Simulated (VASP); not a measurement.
An input for VASP 6.6.1 (LaZn):

File run.py:

```python
from ase.calculators.vasp import Vasp
from ase.dft.bandgap import bandgap
from ase.spacegroup import crystal

atoms = crystal(
    ['La', 'Zn'],
    basis=[[0.5, 0.5, 0.5], [0.0, 0.0, 0.0]],
    spacegroup=221,
    setting=1,
    cellpar=[3.75, 3.75, 3.75, 90.0, 90.0, 90.0],
    primitive_cell=True,
)
calc = Vasp(
    directory='calc',
    xc='revtpss',
    pp='PBE',
    setups='recommended',
    prec='Accurate',
    encut=520,
    ediff=1e-07,
    ismear=1,
    sigma=0.2,
    lreal=False,
    lasph=True,
    nelm=60,
    algo='Normal',
    isif=2,
    lwave=False,
    lcharg=True,
    lmixtau=True,
    ivdw=4,
    lelf=True,
    lvhar=True,
    kpts=[7, 7, 7],
    gamma=True,
)
atoms.calc = calc

print('energy (eV):', atoms.get_potential_energy())
print('free energy (eV):', atoms.get_potential_energy(force_consistent=True))
print('forces (eV/A):')
print(atoms.get_forces())
print('stress (eV/A^3, Voigt):', atoms.get_stress())
print('Fermi level (eV):', calc.get_fermi_level())
gap, top, bottom = bandgap(calc)
print('band gap (eV):', gap, 'from (spin, k, band)', top, 'to', bottom)
```

Potentials or basis: VASP PAW PBE potentials, release 64 (La, Zn).

The run is started by

```bash
$ python run.py
```

What does the program do with it?

The run stopped without a result. It printed:

Output:

```text
Traceback (most recent call last):
  ...
ase.calculators.calculator.CalculationFailed: vasp in <dir> returned an error: 1 stderr is in vasp.out
```

OUTCAR:

```text
ENCUT = 520.000000
   EDIFF = 1.00e-07
   METAGGA = RTPSS
   PREC = Accurate
   ISIF = 2
   ISMEAR = 1
   NELM = 60
   IVDW = 4
   LASPH = .TRUE.
   LREAL = .FALSE.
```

Among its messages:

```text
vdw_forces_dDsC: ERROR unsupported xc-functional: please define parameters VDW_S6 (ATT0) and VDW_SR (BTT0) for this functional ---->  I REFUSE TO CONTINUE WITH THIS SICK JOB ... BYE!!! <----
```

Time and hardware: the VASP run behind this (2 atoms in its input) lasted 3.1 s of wall time on one MPI rank of AMD EPYC 7R13 (Zen 3). The host was shared, so the time is rough.
